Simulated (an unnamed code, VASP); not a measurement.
# BiClO in two plane-wave programs, part 2 of 2

Aim: how closely do two programs agree when they are given the same cell, functional and k mesh?

VASP 6.6.1 and the unnamed code.

So far: Starting point; VASP: band structure, r2SCANh.

## (3) the unnamed code: band structure, r2SCANh

Level of this step: the unnamed code beside VASP: Kohn-Sham DFT, plane waves, r2SCANh (unnamed code).

The unnamed code runs on its default PAW (the set named soft_2) files.

The same cell, functional, mesh and smearing now go to the unnamed code, which takes its cutoff from its data sets.

Contents of input.yaml:

```yaml
crystal:
  lattice:
    - [3.88551, 0.0, 0.0]
    - [0.0, 3.88551, 0.0]
    - [0.0, 0.0, 7.3489]
  atoms:
    - { symbol: Bi, position: [0.5, 0.0, 0.32904] }
    - { symbol: Bi, position: [0.0, 0.5, 0.67096] }
    - { symbol: Cl, position: [0.0, 0.5, 0.1472] }
    - { symbol: Cl, position: [0.5, 0.0, 0.8528] }
    - { symbol: O, position: [0.0, 0.0, 0.5] }
    - { symbol: O, position: [0.5, 0.5, 0.5] }
hamiltonian:
  xc: r2scanh
  pseudopotentials: { kind: paw }
kpoints:
  mp_grid: { grid: [4, 4, 2] }
  band_path:
    path:
      - [0.0, 0.0, 0.0]
      - [0.0, 0.4, 0.0]
      - [0.3, 0.5, 0.0]
      - [0.3, 0.3, 0.0]
      - [0.0, 0.0, 0.1]
      - [0.0, 0.0, 0.5]
      - [0.0, 0.4, 0.5]
      - [0.3, 0.5, 0.5]
      - [0.3, 0.3, 0.5]
      - [0.0, 0.5, 0.1]
      - [0.5, 0.5, 0.0]
      - [0.5, 0.5, 0.5]
    npoints: 1
scf:
  occupations: { method: gaussian, width: 0.02 }
  n_extra_bands: 9
output:
  forces: true
  stress: true
  eigenvalues: true
  write_density: true
  write_potential: true
  elf: true
  volumetric_format: npy
```

The run is started by

```sh
$ dft run input.yaml --threads 4 --pin off --max-ram 9216MiB --backend cpu --events-out ev --progress --plain --runs-dir out
```

Numbers of over 12 decimals in the logs are rounded to 6 here.

The program printed:

```text
Warning: output.stress: scf.convergence.dr2_threshold = 1e-7 eV (the SCF's general default) is looser than the 6e-10 eV advised for a printed stress (1e-10 eV for each atom of the cell: 6). What an SCF threshold leaves in a stress goes as its square root, and in the free energy as the threshold itself, and one threshold admits the most on a small cell: [figures from the program's tests cut] Set scf.convergence.dr2_threshold to 6e-10 eV or tighter. The threshold is an SCF's pass mark: one that does not reach it within its budget of iterations ends unconverged, or closes short of it on a stop that the run arms, and scf.convergence.dr2_threshold's page says what that costs each kind of run
Warning: output.stress: scf.exx.energy_threshold = 1e-6 eV is looser than the 6e-8 eV advised for a stress under a hybrid functional (1e-8 eV for each atom of the cell: 6). Every SCF of the exchange loop can meet its threshold on dr2 while the loop round them stops early: no threshold on dr2 bounds what that leaves in the stress. Set scf.exx.energy_threshold to 6e-8 eV or tighter. The threshold is the loop's pass mark: a loop that does not reach it within its budget of cycles ends unconverged, and scf.exx.energy_threshold's page has the law
scf.n_extra_bands = 9 over 28 filled bands (N_el = 56.0): the run solves 37 bands
Engine: dft, aarch64-unknown-linux-gnu
Pseudopotentials: kind: paw
Pseudopotential: Bi, paw, valence charge 15, recommended cutoff 500 eV (meta_gga), Bi.paw
Pseudopotential: Cl, paw, valence charge 7, recommended cutoff 500 eV (meta_gga), Cl.paw
Pseudopotential: O, paw, valence charge 6, recommended cutoff 500 eV (meta_gga), O.paw
Functional definition: r2SCANh
  parameter a = 0.1
  parameter k0 = 0.174
  parameter k1 = 0.065
  parameter a1 = 4.9479
  exchange = (1 - a)*r2scan_x(k0 = k0, k1 = k1, a1 = a1) + a*exact_x
  correlation = r2scan_c
Crystal: 6 atoms, lattice volume = 110.948 Å³
Basis set: ecut = 500 eV, 2787 PW (Γ), exchange–correlation on 120×120×216 points (64 copies of the dense FFT grid, shifted against one another)
Bands: 37, of which v1, the nominal top of the filled ones, is band 28 counted from 1 (27 counted from 0)
Symmetry: 16 space group operations
Space group: P4/nmm (ITA 129), of the structure as read, at distance tolerance 4.8e-5 Å
k-points: 12 of 32
Non-local potential: Bi, projectors of the file, l = 0: 2, l = 1: 2, l = 2: 2, l = 3: 2
Non-local potential: Cl, projectors of the file, l = 0: 2, l = 1: 2, l = 2: 2
Non-local potential: O, projectors of the file, l = 0: 2, l = 1: 2, l = 2: 1
PAW form: soft (Blöchl's): semilocal exchange-correlation on the pseudo side does not see the compensation charge
PAW frozen core: Bi, regenerated for the run's functional, and the local potential with it (the file was generated under x = pbe(κ = 0.804, μ = 0.219515), c = pbe(β = 0.066725))
PAW frozen core: Cl, regenerated for the run's functional, and the local potential with it (the file was generated under x = pbe(κ = 0.804, μ = 0.219515), c = pbe(β = 0.066725))
PAW frozen core: O, regenerated for the run's functional, and the local potential with it (the file was generated under x = pbe(κ = 0.804, μ = 0.219515), c = pbe(β = 0.066725))
PAW one-centre angular grid: Bi, 590 points (default); XC on 160 Gauss nodes
PAW one-centre angular grid: Cl, 302 points (default); XC on 160 Gauss nodes
PAW one-centre angular grid: O, 302 points (default); XC on 160 Gauss nodes
Initial density: superposition of atomic densities (neutral atoms: chi_scale 0, normalization atom), corrected by the library's trained network
Initial wavefunctions: pseudopotential atomic-orbital guess
Functional: x = r2scan, c = r2scan; τ floored in thin density (d = 2e-4 eV/Å³), warm-up for x = 0.9 r2scan + 0.1 exact, c = r2scan; τ floored in thin density (d = 2e-4 eV/Å³)
SCF iter   1: F=—  HF=-28129.503476 eV  |F-HF|=—  |Δ(HF+E_count)|=         —  Δρ=7.38e-3  dr2=5.98e-2  dr2_τ=1.28e-1  ethr=1.77e-3  ⟨swp⟩=14.4  Hψ=2176  notcnv=0
preconditioner: auto → none  [insulator: Δε(μ)=3.137 eV  Ē_g=19.275 eV  σ=0.020 eV  W_gap=1.00  n_scr=28 (ndim 8)  ℏωp=26.4 eV  f_vac=0.007  D(μ)=0.00/eV (n_scr^D=0)]
SCF iter   2: F=—  HF=-28129.584739 eV  |F-HF|=—  |Δ(HF+E_count)|=   8.13e-2  Δρ=5.81e-3  dr2=2.81e-2  dr2_τ=4.53e-3  ethr=1.07e-4  ⟨swp⟩=6.2  Hψ=1280  notcnv=0  defer=3
SCF iter   3: F=—  HF=-28129.582287 eV  |F-HF|=—  |Δ(HF+E_count)|=   2.45e-3  Δρ=2.76e-3  dr2=1.12e-2  dr2_τ=5.60e-4  ethr=5.01e-5  ⟨swp⟩=4.8  Hψ=1152  notcnv=0  defer=3
SCF iter   4: F=—  HF=-28129.581137 eV  |F-HF|=—  |Δ(HF+E_count)|=   1.15e-3  Δρ=1.20e-3  dr2=1.39e-3  dr2_τ=4.58e-5  ethr=1.99e-5  ⟨swp⟩=3.9  Hψ=1011  notcnv=0  defer=3
iter 5 solved again at ethr=1.17e-7 eV; its pass at ethr=2.48e-6 eV (dr2=6.53e-5 eV) is discarded
SCF iter   5: F=-28129.581085 eV  HF=-28129.581094 eV  |F-HF|=8.83e-6  |Δ(HF+E_count)|=   4.32e-5  Δρ=3.08e-4  dr2=6.89e-5  dr2_τ=8.79e-6  ethr=1.17e-7  ⟨swp⟩=3.3  Hψ=1852  notcnv=0
SCF 1 stopped early in 5 iterations: F = -28129.581085 eV  dr2 = 6.89e-5
  greatest PAW one-centre occupation: 0.990 electrons in one spin orbital (limit 2), on the Bi atom at site 1 (counted from 0), in its partial waves of l = 2
Initial density: handed on by an earlier stage of this run
Initial wavefunctions: those handed on with the density
Functional: x = 0.9 r2scan + 0.1 exact, c = r2scan; τ floored in thin density (d = 2e-4 eV/Å³)
Frozen-core exchange: fock
SCF iter   1: F=—  HF=-28126.884348 eV  |F-HF|=—  |Δ(HF+E_count)|=         —  Δρ=2.22e-3  dr2=6.22e-3  dr2_τ=1.54e-4  ethr=1.23e-6  ⟨swp⟩=8.1  Hψ=2030  notcnv=0
preconditioner: auto → none  [insulator: Δε(μ)=3.757 eV  Ē_g=20.322 eV  σ=0.020 eV  W_gap=1.00  n_scr=28 (ndim 8)  ℏωp=26.4 eV  f_vac=0.008  D(μ)=0.00/eV (n_scr^D=0)]
SCF iter   2: F=—  HF=-28126.883260 eV  |F-HF|=—  |Δ(HF+E_count)|=   1.09e-3  Δρ=6.78e-4  dr2=4.64e-4  dr2_τ=4.42e-5  ethr=1.23e-6  ⟨swp⟩=4.0  Hψ=1378  notcnv=0
SCF iter   3: F=—  HF=-28126.884386 eV  |F-HF|=—  |Δ(HF+E_count)|=   1.13e-3  Δρ=2.66e-4  dr2=5.05e-5  dr2_τ=3.15e-6  ethr=6.91e-7  ⟨swp⟩=3.0  Hψ=806  notcnv=0
SCF iter   4: F=—  HF=-28126.884398 eV  |F-HF|=—  |Δ(HF+E_count)|=   1.23e-5  Δρ=1.15e-4  dr2=9.93e-6  dr2_τ=6.94e-7  ethr=8.50e-8  ⟨swp⟩=3.2  Hψ=949  notcnv=0
SCF iter   5: F=—  HF=-28126.884403 eV  |F-HF|=—  |Δ(HF+E_count)|=   5.00e-6  Δρ=1.46e-5  dr2=1.98e-6  dr2_τ=2.27e-8  ethr=1.26e-8  ⟨swp⟩=3.2  Hψ=1001  notcnv=0
SCF iter   6: F=—  HF=-28126.884418 eV  |F-HF|=—  |Δ(HF+E_count)|=   1.51e-5  Δρ=5.28e-5  dr2=3.35e-6  dr2_τ=2.39e-7  ethr=3.04e-10  ⟨swp⟩=5.0  Hψ=1660  notcnv=0  defer=3
SCF iter   7: F=-28126.884417 eV  HF=-28126.884417 eV  |F-HF|=1.35e-8  |Δ(HF+E_count)|=   7.76e-7  Δρ=3.82e-6  dr2=5.37e-8  dr2_τ=1.36e-9  ethr=3.04e-10  ⟨swp⟩=4.0  Hψ=1123  notcnv=0
SCF 2 converged in 7 iterations: F = -28126.884417 eV  dr2 = 5.37e-8
  Residual-converged pass: ⟨swp⟩=3.0  Hψ=1014  notcnv=0  max |occ|·‖R‖ = 6.4e-6 eV (tolerance 6.7e-6 eV)  dr2=5.32e-8  dr2_τ=1.34e-9  dr2_onsite=1.11e-9  max |Δocc| = 0.0e0
hybrid outer 1: dexx = +1.061e-3 eV, tail = 9.82e-7 eV
Frozen-core exchange: fock
SCF iter   1: F=—  HF=-28126.884393 eV  |F-HF|=—  |Δ(HF+E_count)|=         —  Δρ=6.67e-6  dr2=3.76e-8  dr2_τ=2.83e-9  ethr=8.77e-9  ⟨swp⟩=5.8  Hψ=1032  notcnv=0
preconditioner: auto → none  [insulator: Δε(μ)=3.749 eV  Ē_g=20.330 eV  σ=0.020 eV  W_gap=1.00  n_scr=28 (ndim 8)  ℏωp=26.4 eV  f_vac=0.009  D(μ)=0.00/eV (n_scr^D=0)]
SCF iter   2: F=—  HF=-28126.884393 eV  |F-HF|=—  |Δ(HF+E_count)|=   1.76e-8  Δρ=2.37e-6  dr2=4.02e-9  dr2_τ=7.50e-10  ethr=5.51e-11  ⟨swp⟩=4.0  Hψ=1216  notcnv=0
SCF iter   3: F=-28126.884393 eV  HF=-28126.884393 eV  |F-HF|=2.69e-10  |Δ(HF+E_count)|=   7.39e-9  Δρ=1.10e-6  dr2=9.69e-10  dr2_τ=1.04e-10  ethr=5.84e-12  ⟨swp⟩=3.9  Hψ=1085  notcnv=0  defer=2
SCF 3 converged in 3 iterations: F = -28126.884393 eV  dr2 = 9.69e-10
  Residual-converged pass: ⟨swp⟩=3.3  Hψ=1045  notcnv=0  max |occ|·‖R‖ = 7.4e-7 eV (tolerance 7.7e-7 eV)  dr2=9.69e-10  dr2_τ=1.04e-10  dr2_onsite=1.03e-10  max |Δocc| = 0.0e0
hybrid outer 2: dexx = +7.542e-9 eV, tail = 2.39e-9 eV, Δε = 5.56e-4 eV (about 3.51e-5 eV left of the loop's levels), ΔF = 1.09e-3 eV/Å (tail 2.85e-4)
NSCF: frozen V_eff on 12 k-points
hybrid SCF converged: 2 outer / 10 inner (+5 warm-up), last move |dexx| = 7.54e-9 eV, tail = 2.39e-9 eV
Stability not checked: this state was not tested for a lower state beside it, because the functional holds exact exchange (a hybrid, or Hartree-Fock), whose exchange loop this test does not read (fock_operator; see scf.lower_state_search)
Free energy (F): -28126.884393 eV
Frozen-core exchange: fock
Harris-Foulkes:  -28126.884393 eV  (|F-HF|=2.69e-10)
Internal energy: -28126.884393 eV  (E = F + TS)
E sigma→0 (E₀):  -28126.884393 eV
Fermi energy:    9.037787 eV
--- Per-component energies (eV) ---
  E_band       = -278.114393
  E_kinetic    = 1275.394900
  E_local      = -4727.616113  (includes V_loc(G=0)·N_el)
  E_nonlocal   = 1283.729328
  E_hartree    = 1669.094941
  E_xc         = -582.369092
  E_vxc        = -720.336117  (∫ρ·V_xc dr)
  E_exx        = -64.995399  (= α·E_x^exact, valence–valence)
  E_paw        = -23020.467982  (= ΣΔE_a)
  E_vpaw       = -639.098153  (= ΣTr[D̂ρ^β])
  E_aug_tail   = 0.001220  (compensation charges beyond the density's cutoff)
  E_vtau       = 41.610139  (kinetic-family band-sum trace: ∫τ·v_τ [+ j·A + Jᵃ·Aᵃ] dr)
  E_ewald      = -3960.893269
  E_core_change = 1.237071  (= ΣΔE_core)
  E_smearing   = -0.000000  (= −TS)
  E_closure    = 0.000000  (closes the sum)
  Σ components = -28126.884393   (vs F -28126.884393, Δ=0.00e0)
--- Forces (eV/Å), atoms counted from 1 ---
  atom   1  Bi     0.00000000     0.00000000     0.21184312
  atom   2  Bi     0.00000000     0.00000000    -0.21184312
  atom   3  Cl    -0.00000000     0.00000000     0.06461059
  atom   4  Cl    -0.00000000     0.00000000    -0.06461059
  atom   5  O      0.00000000     0.00000000     0.00000000
  atom   6  O      0.00000000     0.00000000     0.00000000
  max |Σ_I F_I| component: 4.52e-26 eV/Å
--- Stress (GPa, compression-positive) ---
        0.298854       0.000000       0.000000
        0.000000       0.298854       0.000000
        0.000000       0.000000       0.435093
  P = ⅓ Tr σ = 0.3443 GPa (3.443 kbar)
--- Band table (eV; the first three rows and the last of 12) ---
  k-point 0: bands = [... 24 lower, 6.0112, 6.0112, 6.1495, 6.4569, 11.4626, 12.1395, 13.7906, 13.7906, ... 5 higher]
  k-point 1: bands = [... 24 lower, 6.2993, 6.2993, 6.7642, 6.7738, 10.9121, 11.4027, 13.8154, 13.8154, ... 5 higher]
  k-point 2: bands = [... 24 lower, 6.0438, 6.5549, 6.8593, 6.8757, 12.7710, 13.1125, 13.2431, 13.4650, ... 5 higher]
  k-point 11: bands = [... 24 lower, 5.6564, 5.6564, 6.3737, 6.3737, 12.8904, 12.8904, 14.6073, 14.6073, ... 5 higher]
```

Wall time 90 s (4 threads of Arm Neoverse V1, shared host); peak memory 2 GiB; 5.4 min of CPU time.

## (4) Comparison

Known differences besides the PAW data sets themselves: exact exchange at q = 0 is treated differently, which shows on coarse meshes; VASP keeps PBE cores, the unnamed code makes them for the functional; the cutoff is 500 eV in the unnamed code and 520 eV in VASP; VASP takes a coarser grid for exact exchange (PRECFOCK = Fast). Total energies have different zeros and are not compared.

Both answers:

```tsv
quantity	unnamed code	VASP	difference
gap over the path points (eV)	3.649	3.643	+0.006
```

Forces (eV/Å; atoms numbered as in POSCAR):

```tsv
atom	unnamed code x, y, z	VASP x, y, z
Bi1	0.000, 0.000, 0.212	0.000, 0.000, 0.102
Bi2	0.000, 0.000, -0.212	0.000, 0.000, -0.102
Cl3	0.000, 0.000, 0.065	0.000, 0.000, 0.057
Cl4	0.000, 0.000, -0.065	0.000, 0.000, -0.057
O5	0.000, 0.000, 0.000	0.000, 0.000, 0.000
O6	0.000, 0.000, 0.000	0.000, 0.000, 0.000
```

Levels at points of the path, from each program's valence-band top (eV; 4 filled, then empty):

```tsv
k (reciprocal lattice)	unnamed code	VASP
0.000 0.000 0.000	-1.25 -1.25 -1.11 -0.81 4.20 4.88 6.53	-1.25 -1.25 -1.11 -0.81 4.18 4.86 6.53
0.000 0.400 0.000	-1.18 -0.87 -0.16 -0.12 5.60 6.06 6.16	-1.18 -0.87 -0.15 -0.12 5.60 6.07 6.16
0.300 0.500 0.000	-1.22 -1.22 -0.85 -0.85 5.59 5.59 6.82	-1.22 -1.22 -0.85 -0.85 5.59 5.59 6.81
0.300 0.300 0.000	-1.04 -1.02 -0.96 -0.55 5.17 6.32 6.33	-1.04 -1.02 -0.96 -0.55 5.16 6.32 6.33
0.000 0.000 0.100	-1.22 -1.22 -1.07 -0.76 4.14 4.81 6.53	-1.22 -1.22 -1.07 -0.76 4.13 4.79 6.53
0.000 0.000 0.500	-0.96 -0.96 -0.50 -0.49 3.65 4.14 6.55	-0.96 -0.96 -0.50 -0.49 3.64 4.11 6.55
0.000 0.400 0.500	-0.92 -0.86 -0.40 0.00 5.57 5.83 6.41	-0.92 -0.86 -0.40 0.00 5.58 5.83 6.41
0.300 0.500 0.500	-1.19 -1.19 -0.99 -0.99 5.29 5.29 7.19	-1.19 -1.19 -0.99 -0.99 5.29 5.29 7.18
0.300 0.300 0.500	-1.24 -1.09 -0.91 -0.44 4.47 6.34 6.45	-1.23 -1.08 -0.91 -0.44 4.47 6.33 6.45
0.000 0.500 0.100	-1.09 -1.09 -0.10 -0.10 5.73 5.73 6.40	-1.09 -1.09 -0.10 -0.10 5.74 5.74 6.41
```

The forces differ by 37 meV/Å r.m.s., which is 94.5 % of the r.m.s. force of 0.04 eV/Å (both taken over all components). Among the levels compared (up to four filled and three empty ones at each point), filled levels agree within 13 meV and empty ones within 26 meV.

## (5) Further runs

The difference is large enough to ask for its cause, so further runs change the set-up of one program at a time, as the table lists.

```tsv
run	r.m.s. force difference (meV/Å)
as above	37
cores kept as stored, as VASP does	35
The unnamed code's larger PAW set (cutoff 900 eV)	36
```

Wall times of the further runs, in the table's order: the unnamed code 89 s and the unnamed code 6.2 min, on 4 threads of Arm Neoverse V1, shared host.

## (6) Outcome

| Property | Result |
| --- | --- |
| r.m.s. force difference (band structure, r2SCANh) | 37 meV/Å |

**Reading.** The r.m.s. force difference is 37 meV/Å (band structure, r2SCANh), beyond the 12 meV/Å picked in this series as the mark of a large difference. For band structure, r2SCANh: no further run halves the r.m.s. force difference; only the unnamed code's side was varied. 1 further run on this material is not shown. Differences of this kind measure data sets and numerical settings, not the functional's error against experiment.

[Lines on the potential files, build, host, timing and source positions are cut from VASP's logs without a mark.]

[Logs are printed without paths, hosts, clocks, repeated set-up lines and the standing remarks that a program may print on its own settings, such as how far it seeks lower states.]

[Hosts, paths, dates, database ids (printed as entryN), source tags and the programs' standing remarks are cut or masked in the printed files.]
